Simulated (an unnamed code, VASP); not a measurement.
# Cross-check of ZrF4 between VASP and the unnamed code

Aim: how closely do two programs agree when they are given the same cell, functional and k mesh? Of the first pair: The structure shown is the start of the unnamed-code relaxation below; VASP solves that cell, so the two are compared at the walk's first step.

Program: the unnamed code. Level of theory: plane waves, with VASP 6.6.1 beside it; PBEsol with D3(BJ). Results are calculated unless marked as measured.

## (1) Set-up

The cell holds 5 atoms: 4 F and 1 Zr. Its edges and angles: a = 4.231 Å, b = 4.231 Å, c = 18.891 Å, α = 90.0°, β = 90.0°, γ = 90.0°. It derives from ZrF4. As first built, before any earlier steps moved the atoms or strained the cell (in the runner's words): kind sheets cut from a layered crystal; sheets 1. Vacuum lies along c.

As a file:

```cif
data_structure
_symmetry_space_group_name_H-M 'P 1'
_symmetry_Int_Tables_number 1
_cell_length_a 4.2310
_cell_length_b 4.2310
_cell_length_c 18.8914
_cell_angle_alpha 90.000
_cell_angle_beta 90.000
_cell_angle_gamma 90.000
_cell_volume 338.19
loop_
_atom_site_label
_atom_site_type_symbol
_atom_site_fract_x
_atom_site_fract_y
_atom_site_fract_z
_atom_site_occupancy
F1 F 0.00000 0.00000 0.60299 1
F2 F 0.00000 0.50000 0.50000 1
F3 F 0.50000 0.00000 0.50000 1
F4 F 0.00000 0.00000 0.39701 1
Zr5 Zr 0.00000 0.00000 0.50000 1
```

## (2) the unnamed code: relaxation, PBEsol with D3(BJ)

The unnamed code runs on its default PAW (the set named soft_2) files.

The two programs are compared at the cell with which this relaxation starts, whose forces are those of its first step.

Contents of input.yaml:

```yaml
crystal:
  lattice:
    - [4.231018, 0.0, 0.0]
    - [0.0, 4.231018, 0.0]
    - [0.0, 0.0, 18.891422898]
  atoms:
    - { symbol: F, position: [0.0, 0.0, 0.602994436] }
    - { symbol: Zr, position: [0.0, 0.0, 0.5] }
    - { symbol: F, position: [0.0, 0.5, 0.5] }
    - { symbol: F, position: [0.5, 0.0, 0.5] }
    - { symbol: F, position: [0.0, 0.0, 0.397005564] }
kpoints:
  mp_grid: { grid: [6, 6, 1] }
scf:
  occupations: { method: fermi_dirac, width: 0.02 }
  n_extra_bands: 8
hamiltonian:
  xc: pbesol
  pseudopotentials: { kind: paw }
  dispersion: d3bj
output:
  forces: true
  write_potential: true
  volumetric_format: []
relax:
  f_tol: 0.03
  max_steps: 45
  cell: { fix: [c, alpha, beta] }
```

Launch:

```console
$ dft run input.yaml --threads 2 --pin off --max-ram 4096MiB --backend cpu --events-out ev --progress --plain --runs-dir out
```

Numbers of over 12 decimals in the logs are rounded to 6 here.

Output:

```text
scf.n_extra_bands = 8 over 20 filled bands (N_el = 40.0): the run solves 28 bands
Engine: dft, aarch64-unknown-linux-gnu
Pseudopotentials: kind: paw
Pseudopotential: F, paw, valence charge 7, recommended cutoff 420 eV (normal), F.paw
Pseudopotential: Zr, paw, valence charge 12, recommended cutoff 420 eV (normal), Zr.paw
Functional definition: PBEsol
  exchange = pbesol_x
  correlation = pbesol_c
Crystal: 5 atoms, lattice volume = 338.185 Å³
Basis set: ecut = 420 eV, 6515 PW (Γ), exchange–correlation on 60×60×256 points (8 copies of the dense FFT grid, shifted against one another)
Bands: 28, of which v1, the nominal top of the filled ones, is band 20 counted from 1 (19 counted from 0)
Symmetry: 16 space group operations
Space group: P4/mmm (ITA 123), of the structure as read, at distance tolerance 7.0e-5 Å
k-points: 10 of 36
Non-local potential: F, projectors of the file, l = 0: 2, l = 1: 2, l = 2: 1
Non-local potential: Zr, projectors of the file, l = 0: 3, l = 1: 2, l = 2: 2, l = 3: 2
PAW form: soft (Blöchl's): semilocal exchange-correlation on the pseudo side does not see the compensation charge
PAW frozen core: F, regenerated for the run's functional, and the local potential with it (the file was generated under x = pbe(κ = 0.804, μ = 0.219515), c = pbe(β = 0.066725))
PAW frozen core: Zr, regenerated for the run's functional, and the local potential with it (the file was generated under x = pbe(κ = 0.804, μ = 0.219515), c = pbe(β = 0.066725))
PAW one-centre angular grid: F, 110 points (default); XC on 64 Gauss nodes
PAW one-centre angular grid: Zr, 590 points (default); XC on 64 Gauss nodes
Initial density: superposition of atomic densities (neutral atoms: chi_scale 0, normalization atom), corrected by the library's trained network
Initial wavefunctions: pseudopotential atomic-orbital guess
Functional: x = pbesol(κ = 0.804, μ = 0.123457), c = pbesol(β = 0.046)
SCF iter   1: F=—  HF=-7337.239981 eV  |F-HF|=—  |Δ(HF+E_count)|=         —  Δρ=6.91e-3  dr2=1.07e-1  ethr=1.77e-3  ⟨swp⟩=6.6  Hψ=1312  notcnv=0
preconditioner: auto → Resta (q_TF=auto, 1.912 Å⁻¹)  ε∞=1.6  [insulator: Δε(μ)=4.332 eV  Ē_g=14.670 eV  σ=0.020 eV  W_gap=1.00  n_scr=38 (ndim 8)  ℏωp=11.4 eV  f_vac=0.752  D(μ)=0.00/eV (n_scr^D=0)  ε∞_Penn≈1.6  vacuum switching on, ρ_ref=1.6e-2 e/Å³]
SCF iter   2: F=—  HF=-7337.220584 eV  |F-HF|=—  |Δ(HF+E_count)|=   1.94e-2  Δρ=3.47e-3  dr2=3.27e-2  ethr=2.66e-4  ⟨swp⟩=2.6  Hψ=553  notcnv=0  defer=35
SCF iter   3: F=—  HF=-7337.212771 eV  |F-HF|=—  |Δ(HF+E_count)|=   7.81e-3  Δρ=8.42e-4  dr2=1.78e-3  ethr=8.17e-5  ⟨swp⟩=2.0  Hψ=408  notcnv=0  defer=35
SCF iter   4: F=—  HF=-7337.212950 eV  |F-HF|=—  |Δ(HF+E_count)|=   1.79e-4  Δρ=4.76e-4  dr2=5.48e-4  ethr=4.44e-6  ⟨swp⟩=2.0  Hψ=435  notcnv=0  defer=35
SCF iter   5: F=—  HF=-7337.212933 eV  |F-HF|=—  |Δ(HF+E_count)|=   1.72e-5  Δρ=1.00e-4  dr2=1.81e-5  ethr=1.37e-6  ⟨swp⟩=2.0  Hψ=388  notcnv=0  defer=35
SCF iter   6: F=—  HF=-7337.212304 eV  |F-HF|=—  |Δ(HF+E_count)|=   6.29e-4  Δρ=1.69e-5  dr2=5.05e-7  ethr=4.52e-8  ⟨swp⟩=2.0  Hψ=451  notcnv=0  defer=35
SCF iter   7: F=-7337.212305 eV  HF=-7337.212305 eV  |F-HF|=1.56e-7  |Δ(HF+E_count)|=   4.48e-7  Δρ=4.22e-6  dr2=2.57e-8  ethr=2.50e-10  ⟨swp⟩=9.0  Hψ=1743  notcnv=0
SCF 1 converged in 7 iterations: F = -7337.212305 eV  dr2 = 2.57e-8
  greatest PAW one-centre occupation: 0.996 electrons in one spin orbital (limit 2), on the Zr atom at site 1 (counted from 0), in its partial waves of l = 0
relax step   1: F+E_penalty+E_count = -7337.21230472 eV  Δ(F+E_penalty+E_count) = +0.000e0 eV  max|allowed force component| = 9.923e-1 eV/Å  Δτ_max = 0.0000 Å  P = -1.317 GPa  Ω = 338.185 Å³  fix = [c, alpha, beta]  reactions: c -1.844 GPa  (7 SCF iters, dr2 threshold 1.00e-7 eV, accepted)
[...]
relax step   5: F+E_penalty+E_count = -7337.28806243 eV  Δ(F+E_penalty+E_count) = -1.064e-3 eV  max|allowed force component| = 2.544e-3 eV/Å  Δτ_max = 0.0004 Å  P = +0.003 GPa  Ω = 326.866 Å³  energy of the carried Pulay correction = +8.420e-4 eV  fix = [c, alpha, beta]  reactions: c +0.004 GPa  (6 SCF iters, dr2 threshold 1.75e-8 eV, accepted)
[...]
relax step   6: F+E_penalty+E_count = -7337.28721233 eV  Δ(F+E_penalty+E_count) = +8.501e-4 eV  max|allowed force component| = 2.479e-3 eV/Å  Δτ_max = 0.0000 Å  P = +0.000 GPa  Ω = 326.866 Å³  fix = [c, alpha, beta]  reactions: c +0.003 GPa  stress off target by 1.11e-3 GPa on what of the cell is left free  SCF on the basis re-selected at this cell (its energy is not comparable with the rows above)  (6 SCF iters)
basis re-selected at this cell: Δ(F+E_penalty+E_count) = +8.501e-4 eV, ΔP = -0.003 GPa vs the last step (what re-selecting the basis moved, of the pressure what is left beyond the Pulay correction that the steps carried, after the strain that the cell walked since its last selection, with what the two solves' SCF thresholds leave and, on support functions, any second-order correction that the steps lacked; it is no m [...]
WARN: The output density's exchange-correlation potential varies sharply where the density is thin. Do not read a vacuum level from v_tot or v_xc, or from such a field of the output density. On a cell that repeats whose density bears no net charge and no dipole along the vacuum's axis use v_es (v_loc + v_h of the components); under efield.dipole_correction with no amplitude use v_es + v_field, which holds any externa [...]
SCF converged after 6 iterations
Free energy (F): -7337.287212 eV
Harris-Foulkes:  -7337.287212 eV  (|F-HF|=2.91e-11)
Internal energy: -7337.287212 eV  (E = F + TS)
E sigma→0 (E₀):  -7337.287212 eV
Fermi energy:    -5.273141 eV
--- Per-component energies (eV) ---
  E_band       = -755.124541
  E_kinetic    = 1156.219076
  E_local      = -20144.279776  (includes V_loc(G=0)·N_el)
  E_nonlocal   = 371.222905
  E_hartree    = 9399.127838
  E_xc         = -473.976538
  E_vxc        = -594.357250  (∫ρ·V_xc dr)
  E_paw        = -3672.827058  (= ΣΔE_a)
  E_vpaw       = -342.193345  (= ΣTr[D̂ρ^β])
  E_aug_tail   = 0.008172  (compensation charges beyond the density's cutoff)
  E_ewald      = 6027.085678
  E_disp       = -0.203002  (pairwise vdW)
  E_core_change = 0.335491  (= ΣΔE_core)
  E_smearing   = -0.000000  (= −TS)
  E_closure    = -0.000000  (closes the sum)
  Σ components = -7337.287212   (vs F -7337.287212, Δ=0.00e0)
--- Forces (eV/Å), atoms counted from 1 ---
  atom   1  F      0.00000000     0.00000000     0.00247947
  atom   2  Zr     0.00000000    -0.00000000     0.00000000
  atom   3  F      0.00000000    -0.00000000     0.00000000
  atom   4  F      0.00000000     0.00000000     0.00000000
  atom   5  F      0.00000000     0.00000000    -0.00247947
  max |Σ_I F_I| component: 2.02e-29 eV/Å
--- Stress (GPa, compression-positive) ---
       -0.001107       0.000000       0.000000
        0.000000      -0.001107       0.000000
        0.000000       0.000000       0.002635
  P = ⅓ Tr σ = 0.0001 GPa (0.001 kbar)
--- Band table (eV; the first three rows and the last of 10) ---
  k-point 0: bands = [... 16 lower, -8.6329, -7.9502, -7.9502, -7.6134, -3.0118, -1.3527, -1.3527, -0.5212, ... 4 higher]
  k-point 1: bands = [... 16 lower, -8.4343, -7.9927, -7.9494, -7.6110, -2.7326, -1.3421, -1.1613, -0.2551, ... 4 higher]
  k-point 2: bands = [... 16 lower, -8.1683, -8.0672, -7.9470, -7.6077, -2.1698, -1.3204, -0.7490, 0.1054, ... 4 higher]
  k-point 9: bands = [... 16 lower, -8.0935, -8.0575, -8.0575, -7.6030, -0.9805, -0.4723, -0.4723, 3.2483, ... 4 higher]
--- Relaxed structure (4 steps of the walk, 4 accepted, 2 SCFs on fresh bases) ---
  F+E_penalty+E_count = -7337.28721233 eV   max|allowed force component| = 2.479e-3 eV/Å   (the final SCF, on the basis selected at the relaxed cell)
  cell:  # Å, volume = 326.8658 Å³
    - [4.159608, 0, 0.0]
    - [0, 4.159608, 0.0]
    - [0.0, 0.0, 18.891422898]
  atoms:
    - { symbol: F, position: [0, 0, 0.601133] }
    - { symbol: Zr, position: [0, 0, 0.5] }
    - { symbol: F, position: [0, 0.5, 0.5] }
    - { symbol: F, position: [0.5, 0, 0.5] }
    - { symbol: F, position: [0, 0, 0.398867] }
```

It took 14 s on 2 threads of Arm Neoverse V1, shared host; peak memory 0.55 GiB.

In the SCF lines HF is the Harris–Foulkes energy and dr2 the Hartree energy of the density residual, in eV; the loop may stop once dr2 is under the threshold and the program's other checks hold. Hψ counts applications of the Hamiltonian.

## (3) VASP: single point, PBEsol with D3(BJ), start cell, pair 1

The same cell, functional, mesh and smearing now go to VASP, with its own data sets.

Lines of VASP's logs that name or quote its potential files are left out.

Contents of INCAR:

```
SYSTEM = ZrF4
PREC = Accurate
ENCUT = 520
EDIFF = 1E-06
NELM = 120
ISMEAR = -1
SIGMA = 0.02
LREAL = .FALSE.
ALGO = Normal
GGA = PS
IVDW = 12
NBANDS = 26
LASPH = .TRUE.
LORBIT = 11
LWAVE = .FALSE.
LCHARG = .FALSE.
ISIF = 2
GGA_COMPAT = .FALSE.
EFERMI = MIDGAP
KPAR = 2
```

Contents of POSCAR:

```
ZrF4
1.0
    4.2310180000      0.0000000000      0.0000000000
    0.0000000000      4.2310180000      0.0000000000
    0.0000000000      0.0000000000     18.8914230000
F Zr
4 1
Direct
    0.0000000000      0.0000000000      0.6029944383
    0.0000000000      0.5000000000      0.4999999735
    0.5000000000      0.0000000000      0.4999999735
    0.0000000000      0.0000000000      0.3970055617
    0.0000000000      0.0000000000      0.4999999735
```

Contents of KPOINTS:

```
Automatic mesh
0
Gamma
6 6 1
0 0 0
```

The projector-augmented-wave data sets are F and Zr_sv (PBE family, release 64).

Launch:

```console
$ mpirun -np 2 vasp_std
```

Output:

```text
[banner, memory and clock lines left out]
running    2 mpi-ranks, on    1 nodes
 distrk:  each k-point on    1 cores,    2 groups
 distr:  one band on    1 cores,    1 groups

 POSCAR found type information on POSCAR F Zr
 POSCAR found :  2 types and       5 ions
|                                                                             |
|               ----> ADVICE to this user running VASP <----                  |
|                                                                             |
|     You enforced a specific xc type in the INCAR file but a different       |
|     [... a line on the potential file left out ...]
|     I HOPE YOU KNOW WHAT YOU ARE DOING!                                     |
|                                                                             |

 LDA part: xc-table for (Slater+PW92), standard interpolation
 POSCAR, INCAR and KPOINTS ok, starting setup
 FFT: planning ... GRIDC
 FFT: planning ... GRID_SOFT
 FFT: planning ... GRID
 WAVECAR not read
 entering main loop
       N       E                     dE             d eps       ncg     rms          rms(c)
DAV:   1     0.420469456528E+03    0.42047E+03   -0.17956E+04   632   0.120E+03
DAV:   2     0.132903291317E+02   -0.40718E+03   -0.39703E+03   798   0.311E+02
DAV:   3    -0.383282468938E+02   -0.51619E+02   -0.51500E+02   700   0.125E+02
DAV:   4    -0.398956828237E+02   -0.15674E+01   -0.15637E+01   854   0.180E+01
DAV:   5    -0.399305768047E+02   -0.34894E-01   -0.34889E-01   678   0.162E+00    0.261E+01
DAV:   6    -0.348324268446E+02    0.50981E+01   -0.21230E+01   686   0.365E+01    0.117E+01
DAV:   7    -0.347066815835E+02    0.12575E+00   -0.17220E+00   774   0.883E+00    0.537E+00
DAV:   8    -0.346758958683E+02    0.30786E-01   -0.22230E-01   724   0.379E+00    0.681E-01
DAV:   9    -0.346763444339E+02   -0.44857E-03   -0.29834E-02   792   0.122E+00    0.414E-01
DAV:  10    -0.346790101764E+02   -0.26657E-02   -0.51523E-03   696   0.664E-01    0.178E-01
DAV:  11    -0.346793356702E+02   -0.32549E-03   -0.20814E-03   688   0.341E-01    0.146E-01
DAV:  12    -0.346799754601E+02   -0.63979E-03   -0.11525E-03   606   0.254E-01    0.533E-02
DAV:  13    -0.346801942063E+02   -0.21875E-03   -0.22849E-04   730   0.109E-01    0.186E-02
DAV:  14    -0.346805857191E+02   -0.39151E-03   -0.25970E-04   580   0.844E-02    0.323E-02
DAV:  15    -0.346806401649E+02   -0.54446E-04   -0.42363E-05   700   0.457E-02    0.129E-02
DAV:  16    -0.346806590994E+02   -0.18935E-04   -0.18000E-05   638   0.259E-02    0.965E-03
DAV:  17    -0.346806538018E+02    0.52976E-05   -0.60613E-06   546   0.165E-02    0.625E-03
DAV:  18    -0.346806536215E+02    0.18028E-06   -0.16915E-06   480   0.942E-03
   1 F= -.34875750E+02 E0= -.34875750E+02  d E =0.000000E+00
```

(Continued in part 2 of 2.)

[Lines on the potential files, build, host, timing and source positions are cut from VASP's logs without a mark.]

[Logs are printed without paths, hosts, clocks, repeated set-up lines and the standing remarks that a program may print on its own settings, such as how far it seeks lower states.]

[Hosts, paths, dates, database ids (printed as entryN), source tags and the programs' standing remarks are cut or masked in the printed files.]

[VASP runs that did not converge can be left out without a line of their own.]
